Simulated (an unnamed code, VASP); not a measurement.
# Cross-check of Cs3Bi between VASP and the unnamed code, part 2 of 2

One calculation is typed for both programs; each brings its own data sets. How far apart do they land? The cell is taken from a series of runs on this material, whose earlier steps may have relaxed, scaled, displaced or heated it; both programs get it as it stands.

VASP 6.6.1 and the unnamed code.

So far: The structure; the unnamed code: relaxation of cell and atoms, PBEsol.

### 3. VASP: relaxation of cell and atoms, PBEsol

Level of this step: VASP Kohn-Sham DFT of a periodic cell, PBEsol, VASP PAW PBE potentials, recommended; plane waves and PAW (Cs_sv, Bi_d) (VASP).

The same cell, functional and mesh now go to VASP, with its own data sets.

Lines of VASP's logs that name or quote its potential files are left out.

File INCAR:

```
  PREC = Accurate
  ENCUT = 600
  EDIFF = 1E-6
  ISMEAR = 0
  SIGMA = 0.01
  LREAL = F
  LASPH = T
  NELM = 60
  ALGO = Normal
  ISIF = 3
  LWAVE = F
  LCHARG = F
  GGA = PS
  IBRION = 2
  NSW = 80
  EDIFFG = -0.001
```

File POSCAR:

```
Cs3Bi
1.0
    0.0000000000      4.5919294871      4.5919294871
    4.5919294871      0.0000000000      4.5919294871
    4.5919294871      4.5919294871      0.0000000000
Cs Bi
3 1
Direct
    0.2500000000      0.2500000000      0.2500000000
    0.7500000000      0.7500000000      0.7500000000
    0.5000000000      0.5000000000      0.5000000000
    0.0000000000      0.0000000000      0.0000000000
```

File KPOINTS:

```
regular mesh
0
Gamma
  8 8 8
```

Potentials, in the order of the species: Cs_sv and Bi_d (PBE family, release 64).

Command:

```console
$ mpirun -np 1 vasp_std > vasp.out
```

Numbers of over 12 decimals in the logs are rounded to 6 here.

Log:

```text
[banner, memory and clock lines left out]
POSCAR found type information on POSCAR CsBi
 POSCAR found :  2 types and       4 ions
|                                                                             |
|                                                                             |
|     You enforced a specific xc type in the INCAR file but a different       |
|     [... a line on the potential file left out ...]
|     I HOPE YOU KNOW WHAT YOU ARE DOING!                                     |
|                                                                             |

 LDA part: xc-table for (Slater+PW92), standard interpolation
 POSCAR, INCAR and KPOINTS ok, starting setup
 FFT: planning ... GRIDC
 FFT: planning ... GRID_SOFT
 FFT: planning ... GRID
 WAVECAR not read
 entering main loop
N       E                     dE             d eps       ncg     rms          rms(c)
DAV:   1     0.404677356662E+03    0.40468E+03   -0.19810E+04  1450   0.165E+03
DAV:   2     0.335536819571E+02   -0.37112E+03   -0.36601E+03  1840   0.350E+02
DAV:   3    -0.844150358030E+01   -0.41995E+02   -0.41733E+02  1574   0.124E+02
DAV:   4    -0.975156573348E+01   -0.13101E+01   -0.13085E+01  1899   0.283E+01
DAV:   5    -0.978133639507E+01   -0.29771E-01   -0.29763E-01  2023   0.373E+00    0.304E+00
DAV:   6    -0.876998994908E+01    0.10113E+01   -0.24910E+00  1759   0.551E+00    0.133E+00
DAV:   7    -0.860133170885E+01    0.16866E+00   -0.12031E+00  1804   0.432E+00    0.667E-01
DAV:   8    -0.860513426424E+01   -0.38026E-02   -0.13136E-01  1742   0.213E+00    0.268E-01
DAV:   9    -0.860422684450E+01    0.90742E-03   -0.54414E-02  1782   0.792E-01    0.135E-01
DAV:  10    -0.860270698217E+01    0.15199E-02   -0.57426E-03  1761   0.423E-01    0.444E-02
DAV:  11    -0.860258029978E+01    0.12668E-03   -0.93777E-04  1978   0.921E-02    0.188E-02
DAV:  12    -0.860258435211E+01   -0.40523E-05   -0.67851E-05  1845   0.449E-02    0.818E-03
DAV:  13    -0.860257723499E+01    0.71171E-05   -0.53670E-05  1487   0.201E-02    0.274E-03
DAV:  14    -0.860257731586E+01   -0.80871E-07   -0.38563E-06  1590   0.116E-02
   1 F= -.86025773E+01 E0= -.86025773E+01  d E =-.860258E+01
       N       E                     dE             d eps       ncg     rms          rms(c)
DAV:   1    -0.860348197978E+01   -0.90474E-03   -0.21618E-02  1499   0.126E+00    0.135E-01
DAV:   2    -0.860278804036E+01    0.69394E-03   -0.14849E-03  1594   0.308E-01    0.589E-02
DAV:   3    -0.860262694490E+01    0.16110E-03   -0.58641E-04  1722   0.189E-01    0.860E-03
DAV:   4    -0.860262437017E+01    0.25747E-05   -0.29906E-05  1685   0.267E-02    0.631E-03
DAV:   5    -0.860262308404E+01    0.12861E-05   -0.11904E-05  1291   0.179E-02    0.247E-03
DAV:   6    -0.860262195111E+01    0.11329E-05   -0.20750E-06  1085   0.106E-02    0.107E-03
DAV:   7    -0.860262188297E+01    0.68145E-07   -0.10696E-06  1014   0.407E-03
   2 F= -.86026219E+01 E0= -.86026219E+01  d E =-.445671E-04
       N       E                     dE             d eps       ncg     rms          rms(c)
DAV:   1    -0.860352555917E+01   -0.90361E-03   -0.22249E-02  1491   0.127E+00    0.137E-01
DAV:   2    -0.860280792692E+01    0.71763E-03   -0.15209E-03  1616   0.312E-01    0.599E-02
DAV:   3    -0.860264073018E+01    0.16720E-03   -0.60598E-04  1707   0.192E-01    0.878E-03
DAV:   4    -0.860263827635E+01    0.24538E-05   -0.31661E-05  1596   0.273E-02    0.644E-03
DAV:   5    -0.860263699596E+01    0.12804E-05   -0.12603E-05  1260   0.185E-02    0.254E-03
DAV:   6    -0.860263580483E+01    0.11911E-05   -0.22181E-06  1044   0.110E-02    0.111E-03
DAV:   7    -0.860263571656E+01    0.88277E-07   -0.11100E-06  1012   0.412E-03
   3 F= -.86026357E+01 E0= -.86026357E+01  d E =-.584007E-04
[... lines that VASP prints between these steps are left out, but for these:]
 reached required accuracy - stopping structural energy minimisation
```

OUTCAR, selected parts (step 3):

```text
 ion  position               nearest neighbor table
   1  0.250  0.250  0.250-
   2  0.750  0.750  0.750-
   3  0.500  0.500  0.500-
   4  0.000  0.000  0.000-

----------------------------------------------------------------------------------------

  volume of cell :     193.6492

  direct lattice vectors                    reciprocal lattice vectors
     0.000000000  4.591929487  4.591929487    -0.108886689  0.108886689  0.108886689
     4.591929487  0.000000000  4.591929487     0.108886689 -0.108886689  0.108886689
     4.591929487  4.591929487  0.000000000     0.108886689  0.108886689 -0.108886689

 Following reciprocal coordinates:
            Coordinates               Weight
  0.000000  0.000000  0.000000      1.000000
  0.125000  0.000000  0.000000      8.000000
  0.250000  0.000000  0.000000      8.000000
  0.375000  0.000000  0.000000      8.000000
  0.500000  0.000000  0.000000      4.000000
  0.125000  0.125000  0.000000      6.000000
  0.250000  0.125000  0.000000     24.000000
  0.375000  0.125000  0.000000     24.000000
  0.500000  0.125000  0.000000     24.000000
 -0.375000  0.125000  0.000000     24.000000
 -0.250000  0.125000  0.000000     24.000000
 -0.125000  0.125000  0.000000     12.000000
  0.250000  0.250000  0.000000      6.000000
  0.375000  0.250000  0.000000     24.000000
  0.500000  0.250000  0.000000     24.000000
 -0.375000  0.250000  0.000000     24.000000
 -0.250000  0.250000  0.000000     12.000000
  0.375000  0.375000  0.000000      6.000000
  0.500000  0.375000  0.000000     24.000000
 -0.375000  0.375000  0.000000     12.000000
  0.500000  0.500000  0.000000      3.000000
  0.375000  0.250000  0.125000     24.000000
  0.500000  0.250000  0.125000     48.000000
 -0.375000  0.250000  0.125000     24.000000
 [... further k-points ...]
[...]
21       2.2555      2.00000
     22       4.4030      0.00000
     23       4.6136      0.00000
     24       5.1040      0.00000
     25       5.2299      0.00000

 k-point    17 :      -0.2500    0.2500    0.0000
  band No.  band energies     occupation
      1     -20.7471      2.00000
      2     -19.8954      2.00000
      3     -19.8800      2.00000
      4     -18.2502      2.00000
      5     -18.2497      2.00000
      6     -18.2491      2.00000
      7     -18.2430      2.00000
      8     -18.2430      2.00000
      9      -7.8349      2.00000
     10      -7.7858      2.00000
     11      -7.7643      2.00000
     12      -7.0056      2.00000
     13      -6.8080      2.00000
     14      -6.7678      2.00000
     15      -6.6620      2.00000
     16      -6.5776      2.00000
     17      -6.4946      2.00000
     18      -5.9461      2.00000
     19       1.8515      2.00000
     20       2.1356      2.00000
     21       2.3189      2.00000
     22       4.3828      0.00000
     23       4.7716      0.00000
     24       4.8537      0.00000
     25       5.2537      0.00000

 k-point    18 :       0.3750    0.3750    0.0000
  band No.  band energies     occupation
      1     -20.7449      2.00000
      2     -19.9012      2.00000
      3     -19.8769      2.00000
      4     -18.2501      2.00000
      5     -18.2501      2.00000
      6     -18.2485      2.00000
      7     -18.2430      2.00000
      8     -18.2430      2.00000
      9      -7.8690      2.00000
     10      -7.8690      2.00000
     11      -7.6173      2.00000
     12      -7.2539      2.00000
     13      -6.7092      2.00000
     14      -6.7092      2.00000
     15      -6.6107      2.00000
     16      -6.5297      2.00000
     17      -6.5297      2.00000
     18      -5.9214      2.00000
     19       1.5987      2.00000
     20       2.5888      2.00000
     21       2.5888      2.00000
     22       3.9822      0.00000
     23       4.4472      0.00000
     24       4.5995      0.00000
     25       5.1372      0.00000

 k-point    19 :       0.5000    0.3750    0.0000
  band No.  band energies     occupation
      1     -20.7426      2.00000
      2     -19.9000      2.00000
      3     -19.8810      2.00000
      4     -18.2501      2.00000
      5     -18.2499      2.00000
      6     -18.2484      2.00000
      7     -18.2430      2.00000
      8     -18.2430      2.00000
      9      -7.8985      2.00000
     10      -7.8789      2.00000
     11      -7.6211      2.00000
     12      -7.2557      2.00000
     13      -6.6866      2.00000
     14      -6.6599      2.00000
     15      -6.5747      2.00000
     16      -6.5687      2.00000
     17      -6.5611      2.00000
     18      -5.9026      2.00000
     19       1.7546      2.00000
     20       2.5205      2.00000
     21       2.5744      2.00000
     22       3.9658      0.00000
     23       4.1748      0.00000
     24       4.9253      0.00000
     25       5.3519      0.00000

 [... further k-points ...]

------------------------ aborting loop because EDIFF is reached ----------------------------------------

  FORCE on cell =-STRESS in cart. coord.  units (eV):
  Direction    XX          YY          ZZ          XY          YZ          ZX
  --------------------------------------------------------------------------------------
  augment    91.24184    91.24184    91.24184     0.00000     0.00000     0.00000
  -------------------------------------------------------------------------------------
  Total        0.0009308      0.0009308      0.0009308      0.0000000      0.0000000     -0.0000000
  in kB        0.0076770      0.0076770      0.0076770      0.0000000      0.0000000     -0.0000000
  external PRESSURE =       0.0076770 kB  Pullay stress =       0.0000000 kB

 VOLUME and BASIS-vectors are now :
 -----------------------------------------------------------------------------
  energy-cutoff  :      600.00
  volume of cell :      194.26
      direct lattice vectors                 reciprocal lattice vectors
    -0.000000000  4.596736117  4.596736117    -0.108772831  0.108772831  0.108772831
     4.596736117  0.000000000  4.596736117     0.108772831 -0.108772831  0.108772831
     4.596736117  4.596736117  0.000000000     0.108772831  0.108772831 -0.108772831

 POSITION                                       TOTAL-FORCE (eV/Angst)
 -----------------------------------------------------------------------------------
      2.29837      2.29837      2.29837        -0.000000     -0.000000     -0.000000
      6.89510      6.89510      6.89510         0.000000      0.000000      0.000000
      4.59674      4.59674      4.59674         0.000000     -0.000000      0.000000
      0.00000      0.00000      0.00000         0.000000     -0.000000      0.000000
 -----------------------------------------------------------------------------------
    total drift:                                0.000000      0.000000     -0.000000

  FREE ENERGIE OF THE ION-ELECTRON SYSTEM (eV)
  ---------------------------------------------------
  free  energy   TOTEN  =        -8.6026357166 eV

  energy  without entropy=       -8.6026357166  energy(sigma->0) =       -8.60263572

 reached required accuracy - stopping structural energy minimisation

[... 5 further parts left out ...]
```

### 4. Comparison

Known differences besides the potentials themselves: fixed occupations in the unnamed code, narrow Gaussian smearing in VASP; the cutoff is 420 eV in the unnamed code and 600 eV in VASP; the unnamed code makes its cores anew for this functional, VASP keeps those of its PBE data sets; the unnamed code adds a Pulay correction to the stress that steers its cell, VASP none. Total energies have different zeros and are not compared.

Compared:

```csv
quantity,unnamed code,VASP,difference
volume (Å³),193.65,194.26,-0.31 %
"edge a after relaxation, in the typed setting (Å)",6.494,6.501,-0.10 %
```

### 5. Results

- difference in volume (relaxation of cell and atoms, PBEsol): -0.31 %

**Reading.** The difference in volume is -0.31 % (relaxation of cell and atoms, PBEsol), within the 1.2 % picked in this series as the mark of a large difference, as far as the stopping tolerances let one tell. How closely two codes agree says nothing of how well the functional describes the real material.

[Lines on the potential files, build, host, timing and source positions are cut from VASP's logs without a mark.]

[Logs are printed without paths, hosts, clocks, repeated set-up lines and the standing remarks that a program may print on its own settings, such as how far it seeks lower states.]

[Hosts, paths, dates, database ids (printed as entryN), source tags and the programs' standing remarks are cut or masked in the printed files.]

[VASP runs that did not converge can be left out without a line of their own.]
